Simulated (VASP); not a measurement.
Set up this calculation in VASP 6.6.1, as the native input.

- Task: single point
- Functional: PBEsol
- Potentials or basis: VASP PAW PBE potentials, release 64 (Sr_sv, Si, Ge_d)
- Cutoff: 520 eV
- k mesh: 9 × 9 × 8
- Occupations: fermi-dirac, width 0.1 eV
- Spin: no spin polarisation
- Dipole correction: no
- Further INCAR settings: ALGO = Normal; EDIFF = 1e-07; NBANDS = 21

The structure of SrSiGe lies in POSCAR:

```
SrSiGe
1.0
    4.3342360000      0.0000000000      0.0000000000
   -2.1671180000      3.7535580000      0.0000000000
    0.0000000000      0.0000000000      4.5315480000
Sr Si Ge
1 1 1
Direct
    0.6666666667      0.3333333333      0.0000000000
    0.3333333333      0.6666666667      0.5000000000
    0.0000000000      0.0000000000      0.5000000000
```

These files were run (other wordings do the same):

INCAR

```
SYSTEM = SrSiGe
ALGO = Normal
EDIFF = 1E-7
ENCUT = 520
GGA = PS
ISIF = 2
ISMEAR = -1
LASPH = .TRUE.
LCHARG = .FALSE.
LREAL = .FALSE.
LWAVE = .FALSE.
NBANDS = 21
NELM = 80
PREC = Accurate
SIGMA = 0.1
```

KPOINTS

```
k-points
0
G
  9 9 8
  0 0 0
```

Potentials or basis: VASP PAW PBE potentials, release 64 (Sr_sv, Si, Ge_d).

Command:

```sh
$ cat potpaw_PBE.64/Sr_sv/POTCAR potpaw_PBE.64/Si/POTCAR potpaw_PBE.64/Ge_d/POTCAR > POTCAR
$ mpirun -np 1 vasp_std > vasp.out
```

Results of the run:

```json
{"Pressure": "-2.0 GPa", "Band gap on the k mesh": "zero (bands 14 and 15 overlap by 1.25 eV)"}
```

Caveat: the PAW data sets were made with another functional, which shifts forces and pressure a little.

It took 64 s on 1 thread of AMD EPYC 7R13 Processor (Zen 3) (shared host), peak memory 0.22 GiB.
